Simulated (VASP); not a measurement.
# Sn2Ir (Fm-3m) in VASP: notebook

Sn2Ir is run at these levels: r2SCAN; tasks: single point.

All numbers are computed with VASP 6.6.1; they aren't measurements. Logs are shortened: lines on timing, memory, paths and dates and some standing lists are left out, and cuts for length are marked.

### Step 1. The cell of the first run

Symmetry: Fm-3m, No. 225, cubic system. Conventional cell: a = 6.282 Å, b = 6.282 Å, c = 6.282 Å, α = 90.00°, β = 90.00°, γ = 90.00°. Within 3.6 Å of Sn (site symmetry -43m) lie 4 Ir at 2.72 Å and 6 Sn at 3.14 Å. Ir (site symmetry m-3m) has 8 Sn at 2.72 Å within 3.6 Å.

### Step 2. Single point, r2SCAN

POSCAR reads:

```
Sn2Ir
1.0
    0.0000000000      3.1408621600      3.1408621600
    3.1408621600      0.0000000000      3.1408621600
    3.1408621600      3.1408621600      0.0000000000
Sn Ir
2 1
Direct
    0.2500000000      0.2500000000      0.2500000000
    0.7500000000      0.7500000000      0.7500000000
    0.0000000000      0.0000000000      0.0000000000
```

INCAR.step1 reads:

```
PREC = Accurate
ENCUT = 520
ISMEAR = -1
SIGMA = 0.1
LREAL = F
LASPH = T
NELM = 80
NBANDS = 26
GGA = PE
ALGO = Normal
EDIFF = 1E-4
LWAVE = T
LCHARG = F
```

INCAR.step2 reads:

```
PREC = Accurate
ENCUT = 520
EDIFF = 1E-6
ISMEAR = -1
SIGMA = 0.1
LREAL = F
LASPH = T
NELM = 80
ALGO = Normal
ISIF = 2
LWAVE = F
LCHARG = T
METAGGA = R2SCAN
LMIXTAU = T
LELF = T
LVHAR = T
NBANDS = 26
ISTART = 1
```

KPOINTS reads:

```
Automatic mesh
0
Gamma
  9 9 9
```

Potentials or basis: VASP PAW PBE potentials, release 64 (Sn_d, Ir).

Run with:

```bash
$ cat potpaw_PBE.64/Sn_d/POTCAR potpaw_PBE.64/Ir/POTCAR > POTCAR
$ cp INCAR.step1 INCAR
$ mpirun -np 1 vasp_std > vasp.out
$ cp INCAR.step2 INCAR
$ mpirun -np 1 vasp_std > vasp.out
```

OUTCAR:

```text
PREC = Accurate
   ENCUT = 520
   EDIFF = 1E-6
   ISMEAR = -1
   LREAL = F
   LASPH = T
   NELM = 80
   ISIF = 2
   METAGGA = R2SCAN
   ISTART = 1

 ion  position               nearest neighbor table
   1  0.250  0.250  0.250-   3 2.72   3 2.72   3 2.72   3 2.72   2 3.14   2 3.14   2 3.14   2 3.14
                             2 3.14   2 3.14
   2  0.750  0.750  0.750-   3 2.72   3 2.72   3 2.72   3 2.72   1 3.14   1 3.14   1 3.14   1 3.14
                             1 3.14   1 3.14
   3  0.000  0.000  0.000-   2 2.72   2 2.72   2 2.72   1 2.72   1 2.72   1 2.72   2 2.72   1 2.72

  LATTYP: Found a face centered cubic cell.
 ALAT       =     6.2817243200

  Lattice vectors:

 A1 = (   0.0000000000,   3.1408621600,   3.1408621600)
 A2 = (   3.1408621600,   0.0000000000,   3.1408621600)
 A3 = (   3.1408621600,   3.1408621600,   0.0000000000)

Analysis of symmetry for initial positions (statically):
=====================================================================
 Subroutine PRICEL returns:
 Original cell was already a primitive cell.

 Routine SETGRP: Setting up the symmetry group for a
 face centered cubic supercell.

 Subroutine GETGRP returns: Found 48 space group operations
 (whereof 48 operations were pure point group operations)
 out of a pool of 48 trial point group operations.

The static configuration has the point symmetry O_h .

Analysis of symmetry for dynamics (positions and initial velocities):
=====================================================================
 Subroutine PRICEL returns:
 Original cell was already a primitive cell.

 Routine SETGRP: Setting up the symmetry group for a
 face centered cubic supercell.

 Subroutine GETGRP returns: Found 48 space group operations
 (whereof 48 operations were pure point group operations)
 out of a pool of 48 trial point group operations.

The dynamic configuration has the point symmetry O_h .

 Subroutine INISYM returns: Found 48 space group operations
 (whereof 48 operations are pure point group operations),
 and found     1 'primitive' translations

----------------------------------------------------------------------------------------

                                     Primitive cell

  volume of cell :      61.9693

[... 84 lines left out ...]
   ISPIN  =      1    spin polarized calculation?
   LNONCOLLINEAR =      F non collinear calculations
   LSORBIT =      F    spin-orbit coupling
   LASPH  =      T    aspherical Exc in radial PAW
   ENCUT  =  520.0 eV  38.22 Ry    6.18 a.u.   8.26  8.26  8.26*2*pi/ulx,y,z
   NELM   =     80;   NELMIN=  2; NELMDL=  0     # of ELM steps
   EDIFF  = 0.1E-05   stopping-criterion for ELM
   LREAL  =      F    real-space projection
   EDIFFG = 0.1E-04   stopping-criterion for IOM
   NSW    =      0    number of steps for IOM
   IBRION =     -1    ionic relax: 0-MD 1-quasi-New 2-CG
   NFREE  =      0    steps in history (QN), initial steepest desc. (CG)
   ISIF   =      2    stress and relaxation
   ISYM   =      2    0-nonsym 1-usesym 2-fastsym
   POTIM  = 0.5000    time-step for ionic-motion
   TEBEG  =    0.0;   TEEND  =   0.0 temperature during run
   PSTRESS=    0.0 pullay stress
   NELECT =      37.0000    total number of electrons
   NUPDOWN=      -1.0000    fix difference up-down
   EMIN   =  10.00;   EMAX   =-10.00  energy-range for DOS
   EFERMI =   0.00;   METHOD = LEGACY
   ISMEAR =    -1;   SIGMA  =   0.10  broadening in eV -4-tet -1-fermi 0-gaus
   EFERMI_NEDOS =   21; number of points for ismear=-14 and -15
   IALGO  =     38    algorithm
   IMIX   =      4    mixing-type and parameters
     AMIX     =   0.40;   BMIX     =  1.00
     AMIX_MAG =   1.60;   BMIX_MAG =  1.00
  volume/ion in A,a.u.               =      20.66       139.40
  Fermi-wavevector in a.u.,A,eV,Ry     =   1.378531  2.605046 25.855800  1.900348
  Thomas-Fermi vector in A             =   2.503584
   LORBIT       =      0    0 simple, 1 ext, 2 COOP (PROOUT), +10 PAW based schemes
   METAGGA = R2SCAN    functional components
   LHFCALC =     F    Hartree Fock is set to
   AEXX    =    0.0000 exact exchange contribution
   IVDW    =     0    specifies the selected vdW correction
   LEPSILON=     F    determine dielectric tensor
   LRPA    =     F    only Hartree local field effects (RPA)
 non-spin polarized calculation
  energy-cutoff  :      520.00
  volume of cell :       61.97
 maximum number of plane-waves:      1691
 NGX is ok and might be reduce to    36
   NGX = 17   NGY = 17   NGZ = 17

 number of electron      36.9999996 magnetization

 Free energy of the ion-electron system (eV)
  ---------------------------------------------------
  ext. energy  EPLUGINS =         0.00000000
  ---------------------------------------------------
  free energy    TOTEN  =      -102.76317956 eV

  energy without entropy =     -102.72927117  energy(sigma->0) =     -102.74622537

 E-fermi :   9.3104     XC(G=0): -12.5182

 val. band max:        9.2931851806   @ k =  -0.3333   0.2222   0.0000
 cond. band min:       9.3176247882   @ k =   0.4444   0.0000   0.0000
 fundamental gap:      0.0244396076
 Fermi energy:         9.3104410424

 k-point     1 :       0.0000    0.0000    0.0000
  band No.  band energies     occupation
      1     -12.9935      2.00000
      2     -12.9935      2.00000
      3     -12.8595      2.00000
      4     -12.8595      2.00000
      5     -12.8595      2.00000
      6     -12.6710      2.00000
[... 685 lines left out ...]
     25      19.2641      0.00000
     26      20.6967      0.00000

 [... further k-points ...]

------------------------ aborting loop because EDIFF is reached ----------------------------------------

  FORCE on cell =-STRESS in cart. coord.  units (eV):
  Direction    XX          YY          ZZ          XY          YZ          ZX
  --------------------------------------------------------------------------------------
  -------------------------------------------------------------------------------------
  Total        2.3901542      2.3901542      2.3901542      0.0000000      0.0000000      0.0000000
  in kB       61.7959312     61.7959312     61.7959312      0.0000000      0.0000000      0.0000000
  external PRESSURE =      61.7959312 kB  Pullay stress =       0.0000000 kB

 VOLUME and BASIS-vectors are now :
 -----------------------------------------------------------------------------
  energy-cutoff  :      520.00
  volume of cell :       61.97
      direct lattice vectors                 reciprocal lattice vectors
     0.000000000  3.140862160  3.140862160    -0.159191959  0.159191959  0.159191959
     3.140862160  0.000000000  3.140862160     0.159191959 -0.159191959  0.159191959
     3.140862160  3.140862160  0.000000000     0.159191959  0.159191959 -0.159191959

 POSITION                                       TOTAL-FORCE (eV/Angst)
 -----------------------------------------------------------------------------------
      1.57043      1.57043      1.57043         0.000000     -0.000000     -0.000000
      4.71129      4.71129      4.71129        -0.000000      0.000000      0.000000
      0.00000      0.00000      0.00000        -0.000000     -0.000000     -0.000000
 -----------------------------------------------------------------------------------
    total drift:                                0.000000      0.000000      0.000000

  FREE ENERGIE OF THE ION-ELECTRON SYSTEM (eV)
  ---------------------------------------------------
  free  energy   TOTEN  =      -102.7631795584 eV

  energy  without entropy=     -102.7292711729  energy(sigma->0) =     -102.74622537
```

Run time: 100 s. Hardware: 1 thread of Intel Xeon 6975P-C (Granite Rapids), shared host; peak memory 0.24 GiB.

What came out:

| Item | Value |
| --- | --- |
| Free energy | -102.7632 eV |
| Pressure | 6.2 GPa |
| Band gap on the k mesh | zero (an odd number of electrons rules out a gap without spin polarisation) |

Levels at points of the mesh, in eV from the Fermi level:
```
           k point  band 17  band 18  band 19  band 20  band 21  band 22
(0.00, 0.00, 0.00)    -1.78     3.85     3.85     3.85     4.28     4.28
```

Caveat: the cell stands under pressure; the PAW data sets were made with another functional, which shifts forces and pressure a little; spin-orbit coupling is left out, which moves the levels of the heavy elements.

[end of part 1 of 2]
